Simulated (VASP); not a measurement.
# ZrSiRu (P-62m) in VASP: single point with r2SCAN

Aim: the single point of ZrSiRu with r2SCAN.

All numbers are computed with VASP 6.6.1; they aren't measurements. Logs are shortened: lines on timing, memory, paths and dates and some standing lists are left out, and cuts for length are marked.

### Step 1. The cell of the first run

The structure is hexagonal, space group P-62m (No. 189). Conventional cell: a = 6.488 Å, b = 6.488 Å, c = 3.565 Å, α = 90.00°, β = 90.00°, γ = 120.00°. Within 3.6 Å of Zr (site symmetry m2m) lie 5 Si at 2.64 to 2.69 Å and 6 Ru at 2.84 to 2.94 Å and 6 Zr at 3.38 to 3.57 Å. Si (site symmetry -62m) has 6 Ru at 2.39 Å and 3 Zr at 2.69 Å within 3.2 Å. Within 3.3 Å of Si (site symmetry -6) lie 3 Ru at 2.50 Å and 6 Zr at 2.64 Å. Within 3.2 Å of Ru (site symmetry m2m) lie 4 Si at 2.39 to 2.50 Å and 2 Ru at 2.76 Å and 6 Zr at 2.84 to 2.94 Å.

### Step 2. Single point, r2SCAN (14.44 Å³/atom)

Contents of POSCAR:

```
ZrSiRu
1.0
    6.4883486214      0.0000000000      0.0000000000
   -3.2441743107      5.6190747348      0.0000000000
    0.0000000000      0.0000000000      3.5652273271
Zr Si Ru
3 3 3
Direct
    0.5856457181      0.0000000000      0.5000000000
    0.4143542819      0.4143542819      0.5000000000
    0.0000000000      0.5856457181      0.5000000000
    0.0000000000      0.0000000000      0.5000000000
    0.3333333333      0.6666666667      0.0000000000
    0.6666666667      0.3333333333      0.0000000000
    0.2458016308      0.0000000000      0.0000000000
    0.7541983692      0.7541983692      0.0000000000
    0.0000000000      0.2458016308      0.0000000000
```

Contents of INCAR.step1:

```
PREC = Accurate
ENCUT = 520
ISMEAR = 0
SIGMA = 0.1
LREAL = F
LASPH = T
NELM = 100
NBANDS = 55
GGA = PE
ALGO = Normal
EDIFF = 1E-4
LWAVE = T
LCHARG = F
```

Contents of INCAR.step2:

```
PREC = Accurate
ENCUT = 520
EDIFF = 1E-7
ISMEAR = 0
SIGMA = 0.1
LREAL = F
LASPH = T
NELM = 100
ALGO = Normal
ISIF = 2
LWAVE = F
LCHARG = F
METAGGA = R2SCAN
LMIXTAU = T
NBANDS = 55
ISTART = 1
```

Contents of KPOINTS:

```
Automatic mesh
0
Gamma
  6 6 10
```

Potentials or basis: VASP PAW PBE potentials, release 64 (Zr_sv, Si, Ru_pv).

Command:

```sh
$ cat potpaw_PBE.64/Zr_sv/POTCAR potpaw_PBE.64/Si/POTCAR potpaw_PBE.64/Ru_pv/POTCAR > POTCAR
$ cp INCAR.step1 INCAR
$ mpirun -np 1 vasp_std > vasp.out
$ cp INCAR.step2 INCAR
$ mpirun -np 1 vasp_std > vasp.out
```

OUTCAR:

```text
PREC = Accurate
   ENCUT = 520
   EDIFF = 1E-7
   ISMEAR = 0
   LREAL = F
   LASPH = T
   NELM = 100
   ISIF = 2
   METAGGA = R2SCAN
   ISTART = 1

 ion  position               nearest neighbor table
   1  0.586  0.000  0.500-   6 2.64   6 2.64   5 2.64   5 2.64   4 2.69   7 2.84   7 2.84   9 2.94
                             8 2.94   8 2.94   9 2.94   3 3.38   2 3.38   2 3.38   3 3.38
   2  0.414  0.414  0.500-   6 2.64   6 2.64   5 2.64   5 2.64   4 2.69   8 2.84   8 2.84   9 2.94
                             9 2.94   7 2.94   7 2.94   3 3.38   3 3.38   1 3.38   1 3.38
   3  0.000  0.586  0.500-   5 2.64   5 2.64   6 2.64   6 2.64   4 2.69   9 2.84   9 2.84   8 2.94
                             8 2.94   7 2.94   7 2.94   2 3.38   2 3.38   1 3.38   1 3.38
   4  0.000  0.000  0.500-   7 2.39   7 2.39   9 2.39   8 2.39   8 2.39   9 2.39   1 2.69   2 2.69
                             3 2.69
   5  0.333  0.667  0.000-   7 2.50   9 2.50   8 2.50   3 2.64   3 2.64   1 2.64   1 2.64   2 2.64
                             2 2.64
   6  0.667  0.333  0.000-   9 2.50   7 2.50   8 2.50   1 2.64   1 2.64   3 2.64   3 2.64   2 2.64
                             2 2.64
   7  0.246  0.000  0.000-   4 2.39   4 2.39   5 2.50   6 2.50   9 2.76   8 2.76   1 2.84   1 2.84
                             3 2.94   2 2.94   3 2.94   2 2.94
   8  0.754  0.754  0.000-   4 2.39   4 2.39   5 2.50   6 2.50   7 2.76   9 2.76   2 2.84   2 2.84
                             3 2.94   3 2.94   1 2.94   1 2.94
   9  0.000  0.246  0.000-   4 2.39   4 2.39   6 2.50   5 2.50   7 2.76   8 2.76   3 2.84   3 2.84
                             2 2.94   2 2.94   1 2.94   1 2.94

  LATTYP: Found a hexagonal cell.
 ALAT       =     6.4883486214
 C/A-ratio  =     0.5494814683

  Lattice vectors:

 A1 = (   6.4883486214,   0.0000000000,   0.0000000000)
 A2 = (  -3.2441743107,   5.6190747348,   0.0000000000)
 A3 = (   0.0000000000,   0.0000000000,   3.5652273271)

Analysis of symmetry for initial positions (statically):
=====================================================================
 Subroutine PRICEL returns:
 Original cell was already a primitive cell.

 Routine SETGRP: Setting up the symmetry group for a
 hexagonal supercell.

 Subroutine GETGRP returns: Found 12 space group operations
 (whereof 12 operations were pure point group operations)
 out of a pool of 24 trial point group operations.

The static configuration has the point symmetry D_3h.

Analysis of symmetry for dynamics (positions and initial velocities):
=====================================================================
 Subroutine PRICEL returns:
 Original cell was already a primitive cell.

 Routine SETGRP: Setting up the symmetry group for a
 hexagonal supercell.

 Subroutine GETGRP returns: Found 12 space group operations
 (whereof 12 operations were pure point group operations)
 out of a pool of 24 trial point group operations.

The dynamic configuration has the point symmetry D_3h.

 Subroutine INISYM returns: Found 12 space group operations
 (whereof 12 operations are pure point group operations),
 and found     1 'primitive' translations

----------------------------------------------------------------------------------------

                                     Primitive cell

  volume of cell :     129.9829

  direct lattice vectors                    reciprocal lattice vectors
     6.488348621  0.000000000  0.000000000     0.154122421  0.088982621  0.000000000
    -3.244174311  5.619074735  0.000000000     0.000000000  0.177965243  0.000000000
     0.000000000  0.000000000  3.565227327     0.000000000  0.000000000  0.280487023

  length of vectors
     6.488348621  6.488348621  3.565227327     0.177965243  0.177965243  0.280487023

  position of ions in fractional coordinates (direct lattice)
     0.585645718  0.000000000  0.500000000
     0.414354282  0.414354282  0.500000000
     1.000000000  0.585645718  0.500000000
     0.000000000  0.000000000  0.500000000
     0.333333333  0.666666667  0.000000000
     0.666666667  0.333333333  0.000000000
     0.245801631  0.000000000  0.000000000
     0.754198369  0.754198369  0.000000000
     1.000000000  0.245801631  0.000000000

  ion indices of the primitive-cell ions
   primitive index   ion index
                 1           1
                 2           2
                 3           3
                 4           4
                 5           5
                 6           6
                 7           7
                 8           8
                 9           9

----------------------------------------------------------------------------------------

 KPOINTS: Automatic mesh

Automatic generation of k-mesh.
 Grid dimensions read from file:
 generate k-points for:    6    6   10

 Generating k-lattice:

  Cartesian coordinates                     Fractional coordinates (reciprocal lattice)
     0.025687070  0.014830437  0.000000000     0.166666667  0.000000000  0.000000000
     0.000000000  0.029660874  0.000000000     0.000000000  0.166666667  0.000000000
     0.000000000  0.000000000  0.028048702     0.000000000  0.000000000  0.100000000

  Length of vectors
     0.029660874  0.029660874  0.028048702

  Shift w.r.t. Gamma in fractional coordinates (k-lattice)
     0.000000000  0.000000000  0.000000000

 Subroutine IBZKPT returns following result:
 ===========================================

 Found     42 irreducible k-points:

 Following reciprocal coordinates:
            Coordinates               Weight
  0.000000  0.000000  0.000000      1.000000
  0.166667 -0.000000  0.000000      6.000000
  0.333333 -0.000000  0.000000      6.000000
  0.500000 -0.000000  0.000000      3.000000
  0.166667  0.166667  0.000000      6.000000
  0.333333  0.166667  0.000000     12.000000
[... 16 lines left out ...]
  0.166667 -0.000000  0.300000     12.000000
  0.333333 -0.000000  0.300000     12.000000
 [... further k-points ...]
   k-points           NKPTS =     42   k-points in BZ     NKDIM =     42   number of bands    NBANDS=     55
   number of dos      NEDOS =    301   number of ions     NIONS =      9
   total plane-waves  NPLWV =  64512
   dimension x,y,z NGX =    48 NGY =   48 NGZ =   28
   dimension x,y,z NGXF=    96 NGYF=   96 NGZF=   56
   ions per type =               3   3   3
   NGX,Y,Z   is equivalent  to a cutoff of  12.30, 12.30, 13.06 a.u.
   NGXF,Y,Z  is equivalent  to a cutoff of  24.60, 24.60, 26.11 a.u.
 SYSTEM =  unknown system
   PREC   = accura    normal or accurate (medium, high low for compatibility)
   ISTART =      1    job   : 0-new  1-cont  2-samecut
   ICHARG =      0    charge: 1-file 2-atom 10-const
   ISPIN  =      1    spin polarized calculation?
   LNONCOLLINEAR =      F non collinear calculations
   LSORBIT =      F    spin-orbit coupling
   LASPH  =      T    aspherical Exc in radial PAW
   ENCUT  =  520.0 eV  38.22 Ry    6.18 a.u.  12.06 12.06  6.63*2*pi/ulx,y,z
   NELM   =    100;   NELMIN=  2; NELMDL=  0     # of ELM steps
   EDIFF  = 0.1E-06   stopping-criterion for ELM
   LREAL  =      F    real-space projection
   EDIFFG = 0.1E-05   stopping-criterion for IOM
   NSW    =      0    number of steps for IOM
   IBRION =     -1    ionic relax: 0-MD 1-quasi-New 2-CG
   NFREE  =      0    steps in history (QN), initial steepest desc. (CG)
   ISIF   =      2    stress and relaxation
   ISYM   =      2    0-nonsym 1-usesym 2-fastsym
   POTIM  = 0.5000    time-step for ionic-motion
   TEBEG  =    0.0;   TEEND  =   0.0 temperature during run
   PSTRESS=    0.0 pullay stress
   NELECT =      90.0000    total number of electrons
   NUPDOWN=      -1.0000    fix difference up-down
   EMIN   =  10.00;   EMAX   =-10.00  energy-range for DOS
   EFERMI =   0.00;   METHOD = LEGACY
   ISMEAR =     0;   SIGMA  =   0.10  broadening in eV -4-tet -1-fermi 0-gaus
   EFERMI_NEDOS =   21; number of points for ismear=-14 and -15
   IALGO  =     38    algorithm
   IMIX   =      4    mixing-type and parameters
     AMIX     =   0.40;   BMIX     =  1.00
     AMIX_MAG =   1.60;   BMIX_MAG =  1.00
  volume/ion in A,a.u.               =      14.44        97.46
  Fermi-wavevector in a.u.,A,eV,Ry     =   1.448306  2.736901 28.539440  2.097590
  Thomas-Fermi vector in A             =   2.566162
   LORBIT       =      0    0 simple, 1 ext, 2 COOP (PROOUT), +10 PAW based schemes
   METAGGA = R2SCAN    functional components
   LHFCALC =     F    Hartree Fock is set to
   AEXX    =    0.0000 exact exchange contribution
   IVDW    =     0    specifies the selected vdW correction
   LEPSILON=     F    determine dielectric tensor
   LRPA    =     F    only Hartree local field effects (RPA)
 non-spin polarized calculation
 Gauss-broadening in eV      SIGMA  =   0.10
  energy-cutoff  :      520.00
  volume of cell :      129.98
 maximum number of plane-waves:      3524
   NGX = 25   NGY = 25   NGZ = 13

 number of electron      90.0000012 magnetization

 Free energy of the ion-electron system (eV)
  ---------------------------------------------------
  ext. energy  EPLUGINS =         0.00000000
  ---------------------------------------------------
  free energy    TOTEN  =      -178.92697642 eV

  energy without entropy =     -178.89643681  energy(sigma->0) =     -178.91170662

 E-fermi :  12.3845     XC(G=0): -13.8053

 val. band max:       12.3739572225   @ k =   0.1667   0.1667   0.4000
 cond. band min:      12.3893131818   @ k =   0.3333   0.1667   0.4000
 fundamental gap:      0.0153559593
 Fermi energy:        12.3845007979

 k-point     1 :       0.0000    0.0000    0.0000
  band No.  band energies     occupation
      1     -37.9020      2.00000
      2     -37.8600      2.00000
      3     -37.8600      2.00000
      4     -31.9769      2.00000
      5     -31.7555      2.00000
      6     -31.7555      2.00000
[... 47 lines left out ...]
     54      15.3065      0.00000
[... 1333 lines left out ...]
     54      15.3650      0.00000
     55      16.1426      0.00000

 [... further k-points ...]

------------------------ aborting loop because EDIFF is reached ----------------------------------------

  FORCE on cell =-STRESS in cart. coord.  units (eV):
  Direction    XX          YY          ZZ          XY          YZ          ZX
  --------------------------------------------------------------------------------------
  -------------------------------------------------------------------------------------
  Total       19.1700675     19.1700675     19.1446038      0.0000000     -0.0000000      0.0000000
  in kB      236.2914524    236.2914524    235.9775857      0.0000000     -0.0000000      0.0000000
  external PRESSURE =     236.1868302 kB  Pullay stress =       0.0000000 kB

 VOLUME and BASIS-vectors are now :
 -----------------------------------------------------------------------------
  energy-cutoff  :      520.00
  volume of cell :      129.98
      direct lattice vectors                 reciprocal lattice vectors
     6.488348621  0.000000000  0.000000000     0.154122421  0.088982621  0.000000000
    -3.244174311  5.619074735  0.000000000     0.000000000  0.177965243  0.000000000
     0.000000000  0.000000000  3.565227327     0.000000000  0.000000000  0.280487023

 POSITION                                       TOTAL-FORCE (eV/Angst)
 -----------------------------------------------------------------------------------
      3.79987      0.00000      1.78261        -0.000649     -0.000000      0.000000
      1.34424      2.32829      1.78261         0.000324      0.000562      0.000000
     -1.89994      3.29079      1.78261         0.000324     -0.000562      0.000000
      0.00000      0.00000      1.78261         0.000000     -0.000000      0.000000
     -0.00000      3.74605      0.00000        -0.000000     -0.000000      0.000000
      3.24417      1.87302      0.00000        -0.000000     -0.000000      0.000000
      1.59485      0.00000      0.00000         0.028410     -0.000000      0.000000
      2.44675      4.23790      0.00000        -0.014205     -0.024604      0.000000
     -0.79742      1.38118      0.00000        -0.014205      0.024604     -0.000000
 -----------------------------------------------------------------------------------
    total drift:                               -0.000022     -0.000037      0.000000

  FREE ENERGIE OF THE ION-ELECTRON SYSTEM (eV)
  ---------------------------------------------------
  free  energy   TOTEN  =      -178.9269764241 eV

  energy  without entropy=     -178.8964368126  energy(sigma->0) =     -178.91170662
```

Wall time 11 min (1 thread of Intel Xeon Platinum 8488C (Sapphire Rapids), shared host); peak memory 0.42 GiB.

Results:

| Quantity | Value |
| --- | --- |
| Free energy | -178.9270 eV |
| Pressure | 23.6 GPa |
| Largest force | 0.028 eV/Å |
| Band gap on the k mesh | zero (bands 45 and 46 overlap by 1.56 eV) |

Forces on the atoms (eV/Å):
```
Zr  -0.001  0.000  0.000
Zr   0.000  0.001  0.000
Zr   0.000 -0.001  0.000
Si   0.000  0.000  0.000
Si   0.000  0.000  0.000
Si   0.000  0.000  0.000
Ru   0.028  0.000  0.000
Ru  -0.014 -0.025  0.000
Ru  -0.014  0.025  0.000
```

Caveat: the cell stands under pressure; the PAW data sets were made with another functional, which shifts forces and pressure a little.
